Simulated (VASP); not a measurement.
# V3Au (Pm-3n) in VASP: single point with LDA

Aim: the single point of V3Au with LDA.

Program: VASP 6.6.1. These are calculated values, not measurements. Logs are shortened: lines on timing, memory, paths and dates and some standing lists are left out, and cuts for length are marked.

## Step 1: The cell of the first run

Symmetry: Pm-3n, No. 223, cubic system. Conventional cell: a = 4.764 Å, b = 4.764 Å, c = 4.764 Å, α = 90.00°, β = 90.00°, γ = 90.00°. V (site symmetry -4m2) has 10 V at 2.38 to 2.92 Å and 4 Au at 2.66 Å within 3.1 Å. Au (site symmetry m-3) has 12 V at 2.66 Å within 3.5 Å.

## Step 2: Single point, LDA, collinear spin, ferromagnetic start

Input file INCAR:

```
ALGO     = Normal         # electronic algorithm
EDIFF    = 1E-6           # SCF threshold, eV
ENCUT    = 520            # plane-wave cutoff, eV
ISIF     = 2              # what is computed and relaxed
ISMEAR   = 0              # smearing method
ISPIN    = 2              # spin polarisation
LASPH    = T              # aspherical terms in the spheres
LCHARG   = F              # write CHGCAR
LMAXMIX  = 4              # l up to which the mixer works
LORBIT   = 11             # projections on sites
LREAL    = F              # projectors in reciprocal space
LWAVE    = F              # write WAVECAR
MAGMOM   = 2 2 2 2 2 2 0 0 # initial moments
NBANDS   = 64             # bands
NELM     = 150            # most SCF steps
PREC     = Accurate       # precision mode
SIGMA    = 0.1            # smearing width, eV
```

Input file KPOINTS:

```
k-points
0
Gamma
  6 6 6
```

Input file POSCAR:

```
V3Au
1.0
    4.7644970865      0.0000000000      0.0000000000
    0.0000000000      4.7644970865      0.0000000000
    0.0000000000      0.0000000000      4.7644970865
V Au
6 2
Direct
    0.5000000000      0.2500000000      0.0000000000
    0.5000000000      0.7500000000      0.0000000000
    0.2500000000      0.0000000000      0.5000000000
    0.7500000000      0.0000000000      0.5000000000
    0.0000000000      0.5000000000      0.2500000000
    0.0000000000      0.5000000000      0.7500000000
    0.5000000000      0.5000000000      0.5000000000
    0.0000000000      0.0000000000      0.0000000000
```

Potentials or basis: VASP PAW LDA potentials, release 64 (V_sv, Au).

Started as:

```console
$ cat potpaw_LDA.64/V_sv/POTCAR potpaw_LDA.64/Au/POTCAR > POTCAR
$ mpirun -np 1 vasp_std > vasp.out
```

OUTCAR:

```text
EDIFF = 1E-6
   ENCUT = 520
   ISIF = 2
   ISMEAR = 0
   ISPIN = 2
   LASPH = T
   LORBIT = 11
   LREAL = F
   NELM = 150
   PREC = Accurate

 ion  position               nearest neighbor table
   1  0.500  0.250  0.000-   2 2.38   2 2.38   8 2.66   7 2.66   7 2.66   8 2.66   4 2.92   3 2.92
                             4 2.92   5 2.92   6 2.92   5 2.92   6 2.92   3 2.92
   2  0.500  0.750  0.000-   1 2.38   1 2.38   8 2.66   7 2.66   7 2.66   8 2.66   4 2.92   3 2.92
                             4 2.92   5 2.92   6 2.92   5 2.92   6 2.92   3 2.92
   3  0.250  0.000  0.500-   4 2.38   4 2.38   8 2.66   8 2.66   7 2.66   7 2.66   1 2.92   1 2.92
                             2 2.92   5 2.92   5 2.92   6 2.92   6 2.92   2 2.92
   4  0.750  0.000  0.500-   3 2.38   3 2.38   8 2.66   8 2.66   7 2.66   7 2.66   1 2.92   1 2.92
                             2 2.92   5 2.92   5 2.92   6 2.92   6 2.92   2 2.92
   5  0.000  0.500  0.250-   6 2.38   6 2.38   8 2.66   7 2.66   8 2.66   7 2.66   3 2.92   4 2.92
                             3 2.92   4 2.92   1 2.92   1 2.92   2 2.92   2 2.92
   6  0.000  0.500  0.750-   5 2.38   5 2.38   8 2.66   7 2.66   8 2.66   7 2.66   3 2.92   4 2.92
                             3 2.92   4 2.92   1 2.92   1 2.92   2 2.92   2 2.92
   7  0.500  0.500  0.500-   1 2.66   2 2.66   3 2.66   4 2.66   5 2.66   6 2.66   1 2.66   2 2.66
                             3 2.66   4 2.66   5 2.66   6 2.66
   8  0.000  0.000  0.000-   1 2.66   2 2.66   3 2.66   4 2.66   5 2.66   6 2.66   3 2.66   4 2.66
                             5 2.66   6 2.66   1 2.66   2 2.66

  LATTYP: Found a simple cubic cell.
 ALAT       =     4.7644970865

  Lattice vectors:

 A1 = (   4.7644970865,   0.0000000000,   0.0000000000)
 A2 = (   0.0000000000,   4.7644970865,   0.0000000000)
 A3 = (   0.0000000000,   0.0000000000,   4.7644970865)

Analysis of symmetry for initial positions (statically):
=====================================================================
 Subroutine PRICEL returns:
 Original cell was already a primitive cell.

 Routine SETGRP: Setting up the symmetry group for a
 simple cubic supercell.

 Subroutine GETGRP returns: Found 48 space group operations
 (whereof 24 operations were pure point group operations)
 out of a pool of 48 trial point group operations.

The static configuration has the point symmetry T_h .
 The point group associated with its full space group is O_h .

Analysis of symmetry for dynamics (positions and initial velocities):
=====================================================================
 Subroutine PRICEL returns:
 Original cell was already a primitive cell.

 Routine SETGRP: Setting up the symmetry group for a
 simple cubic supercell.

 Subroutine GETGRP returns: Found 48 space group operations
 (whereof 24 operations were pure point group operations)
 out of a pool of 48 trial point group operations.

The dynamic configuration has the point symmetry T_h .
 The point group associated with its full space group is O_h .

Analysis of structural, dynamic, and magnetic symmetry:
=====================================================================
 Subroutine PRICEL returns:
 Original cell was already a primitive cell.

 Routine SETGRP: Setting up the symmetry group for a
 simple cubic supercell.

 Subroutine GETGRP returns: Found 48 space group operations
 (whereof 24 operations were pure point group operations)
 out of a pool of 48 trial point group operations.

The overall configuration has the point symmetry T_h .
 The point group associated with its full space group is O_h .

 Subroutine INISYM returns: Found 48 space group operations
 (whereof 24 operations are pure point group operations),
 and found     1 'primitive' translations

----------------------------------------------------------------------------------------

                                     Primitive cell

  volume of cell :     108.1561

  direct lattice vectors                    reciprocal lattice vectors
     4.764497086  0.000000000  0.000000000     0.209885741  0.000000000  0.000000000
     0.000000000  4.764497086  0.000000000     0.000000000  0.209885741  0.000000000
     0.000000000  0.000000000  4.764497086     0.000000000  0.000000000  0.209885741

  length of vectors
     4.764497086  4.764497086  4.764497086     0.209885741  0.209885741  0.209885741

  position of ions in fractional coordinates (direct lattice)
     0.500000000  0.250000000  0.000000000
[... 77 lines left out ...]
   ISTART =      0    job   : 0-new  1-cont  2-samecut
   ICHARG =      2    charge: 1-file 2-atom 10-const
   ISPIN  =      2    spin polarized calculation?
   LNONCOLLINEAR =      F non collinear calculations
   LSORBIT =      F    spin-orbit coupling
   LASPH  =      T    aspherical Exc in radial PAW
   ENCUT  =  520.0 eV  38.22 Ry    6.18 a.u.   8.86  8.86  8.86*2*pi/ulx,y,z
   NELM   =    150;   NELMIN=  2; NELMDL= -5     # of ELM steps
   EDIFF  = 0.1E-05   stopping-criterion for ELM
   LREAL  =      F    real-space projection
   EDIFFG = 0.1E-04   stopping-criterion for IOM
   NSW    =      0    number of steps for IOM
   IBRION =     -1    ionic relax: 0-MD 1-quasi-New 2-CG
   NFREE  =      0    steps in history (QN), initial steepest desc. (CG)
   ISIF   =      2    stress and relaxation
   ISYM   =      2    0-nonsym 1-usesym 2-fastsym
   POTIM  = 0.5000    time-step for ionic-motion
   TEBEG  =    0.0;   TEEND  =   0.0 temperature during run
   PSTRESS=    0.0 pullay stress
   NELECT =     100.0000    total number of electrons
   NUPDOWN=      -1.0000    fix difference up-down
   EMIN   =  10.00;   EMAX   =-10.00  energy-range for DOS
   EFERMI =   0.00;   METHOD = LEGACY
   ISMEAR =     0;   SIGMA  =   0.10  broadening in eV -4-tet -1-fermi 0-gaus
   EFERMI_NEDOS =   21; number of points for ismear=-14 and -15
   IALGO  =     38    algorithm
   IMIX   =      4    mixing-type and parameters
     AMIX     =   0.40;   BMIX     =  1.00
     AMIX_MAG =   1.60;   BMIX_MAG =  1.00
  volume/ion in A,a.u.               =      13.52        91.23
  Fermi-wavevector in a.u.,A,eV,Ry     =   1.594867  3.013861 34.607783  2.543600
  Thomas-Fermi vector in A             =   2.692874
   LORBIT       =     11    0 simple, 1 ext, 2 COOP (PROOUT), +10 PAW based schemes
   GGA     = CA    functional components
   LHFCALC =     F    Hartree Fock is set to
   AEXX    =    0.0000 exact exchange contribution
   IVDW    =     0    specifies the selected vdW correction
   LEPSILON=     F    determine dielectric tensor
   LRPA    =     F    only Hartree local field effects (RPA)
 spin polarized calculation
 Gauss-broadening in eV      SIGMA  =   0.10
  energy-cutoff  :      520.00
  volume of cell :      108.16
 maximum number of plane-waves:      2945
 NGX is ok and might be reduce to    36
   NGX = 17   NGY = 17   NGZ = 17

 number of electron     100.0000000 magnetization      12.0000000

 number of electron     100.0000062 magnetization       0.0075298

 Free energy of the ion-electron system (eV)
  ---------------------------------------------------
  ext. energy  EPLUGINS =         0.00000000
  ---------------------------------------------------
  free energy    TOTEN  =       -69.27017139 eV

  energy without entropy =      -69.18344814  energy(sigma->0) =      -69.22680977

 E-fermi :  10.8256     XC(G=0): -13.5012

 val. band max:       10.8207837897   @ k =   0.5000   0.3333   0.0000
 cond. band min:      10.8282568762   @ k =   0.3333   0.3333   0.0000
 fundamental gap:      0.0074730866
 Fermi energy:        10.8256254701

 spin component 1

 k-point     1 :       0.0000    0.0000    0.0000
  band No.  band energies     occupation
      1     -52.5807      1.00000
      2     -52.5116      1.00000
      3     -52.5116      1.00000
      4     -52.3168      1.00000
      5     -52.3168      1.00000
      6     -52.3168      1.00000
[... 1289 lines left out ...]
     61      12.5661      0.00000
     62      12.5661      0.00000
 Fermi energy:        10.8256254701

 spin component 2

 k-point     1 :       0.0000    0.0000    0.0000
  band No.  band energies     occupation
      1     -52.5798      1.00000
      2     -52.5107      1.00000
      3     -52.5107      1.00000
      4     -52.3159      1.00000
      5     -52.3159      1.00000
      6     -52.3159      1.00000
[... 1289 lines left out ...]
     61      12.5670      0.00000
     62      12.5670      0.00000
 [bands above 62 left out]

------------------------ aborting loop because EDIFF is reached ----------------------------------------

  FORCE on cell =-STRESS in cart. coord.  units (eV):
  Direction    XX          YY          ZZ          XY          YZ          ZX
  --------------------------------------------------------------------------------------
  -------------------------------------------------------------------------------------
  Total        0.4073279      0.4073279      0.4073279      0.0000000      0.0000000     -0.0000000
  in kB        6.0339758      6.0339758      6.0339758      0.0000000      0.0000000     -0.0000000
  external PRESSURE =       6.0339758 kB  Pullay stress =       0.0000000 kB

 VOLUME and BASIS-vectors are now :
 -----------------------------------------------------------------------------
  energy-cutoff  :      520.00
  volume of cell :      108.16
      direct lattice vectors                 reciprocal lattice vectors
     4.764497086  0.000000000  0.000000000     0.209885741  0.000000000  0.000000000
     0.000000000  4.764497086  0.000000000     0.000000000  0.209885741  0.000000000
     0.000000000  0.000000000  4.764497086     0.000000000  0.000000000  0.209885741

 POSITION                                       TOTAL-FORCE (eV/Angst)
 -----------------------------------------------------------------------------------
      2.38225      1.19112      0.00000         0.000000     -0.000000      0.000000
      2.38225      3.57337      0.00000        -0.000000      0.000000     -0.000000
      1.19112      0.00000      2.38225         0.000000      0.000000     -0.000000
      3.57337      0.00000      2.38225        -0.000000      0.000000      0.000000
      0.00000      2.38225      1.19112         0.000000     -0.000000      0.000000
      0.00000      2.38225      3.57337        -0.000000     -0.000000      0.000000
      2.38225      2.38225      2.38225         0.000000     -0.000000      0.000000
      0.00000      0.00000      0.00000         0.000000     -0.000000      0.000000
 -----------------------------------------------------------------------------------
    total drift:                                0.000000      0.000000     -0.000000

  FREE ENERGIE OF THE ION-ELECTRON SYSTEM (eV)
  ---------------------------------------------------
  free  energy   TOTEN  =       -69.2701713918 eV

  energy  without entropy=      -69.1834481443  energy(sigma->0) =      -69.22680977

 total charge

# of ion       s       p       d       tot
------------------------------------------
    1        2.315   6.224   3.131  11.671
    2        2.315   6.224   3.131  11.671
    3        2.315   6.224   3.131  11.671
    4        2.315   6.224   3.131  11.671
    5        2.315   6.224   3.131  11.671
    6        2.315   6.224   3.131  11.671
    7        0.798   0.770   8.496  10.063
    8        0.798   0.770   8.496  10.063
--------------------------------------------------
tot         15.485  38.886  35.780  90.151

 magnetization (x)

# of ion       s       p       d       tot
------------------------------------------
    1        0.000   0.000   0.001   0.001
    2        0.000   0.000   0.001   0.001
    3        0.000   0.000   0.001   0.001
    4        0.000   0.000   0.001   0.001
    5        0.000   0.000   0.001   0.001
    6        0.000   0.000   0.001   0.001
    7       -0.000   0.000   0.000   0.000
    8       -0.000   0.000   0.000   0.000
--------------------------------------------------
tot          0.000   0.000   0.006   0.006
```

It took 4.5 min on 1 thread of AMD EPYC 7R13 (Zen 3), shared host; peak memory 0.28 GiB.

What came out:

| Property | Result |
| --- | --- |
| Free energy | -69.2702 eV |
| Pressure | 0.6 GPa |
| Band gap on the k mesh | zero (filled and empty bands overlap) |
| Net moment | 0.01 μB per cell |
| Valence electrons inside the program's atomic spheres | V 11.67; Au 10.06 |

Levels at points of the mesh, in eV from the Fermi level:
Spin up:
```csv
k point,band 48,band 49,band 50,band 51,band 52,band 53
"(0.00, 0.00, 0.00)",-1.57,-1.41,0.05,0.05,0.28,0.28
"(0.50, 0.00, 0.00)",-0.65,-0.30,-0.30,-0.09,-0.09,0.26
"(0.50, 0.50, 0.00)",-0.14,-0.05,-0.05,0.63,0.63,0.70
"(0.50, 0.50, 0.50)",-0.98,0.55,0.55,0.55,0.55,0.55
```
Spin down:
```tsv
k point	band 47	band 48	band 49	band 50	band 51	band 52	band 53	band 54
(0.00, 0.00, 0.00)	-1.57	-1.57	-1.41	0.05	0.05	0.28	0.28	0.28
(0.50, 0.00, 0.00)	-0.65	-0.65	-0.30	-0.30	-0.09	-0.09	0.26	0.26
(0.50, 0.50, 0.00)	-1.00	-0.14	-0.05	-0.05	0.63	0.63	0.70	0.81
(0.50, 0.50, 0.50)	-0.97	-0.97	0.55	0.55	0.55	0.55	0.55	0.55
```

Caveat: the moments typed at the start vanished in this run; spin-orbit coupling is left out, which moves the levels of the heavy elements.
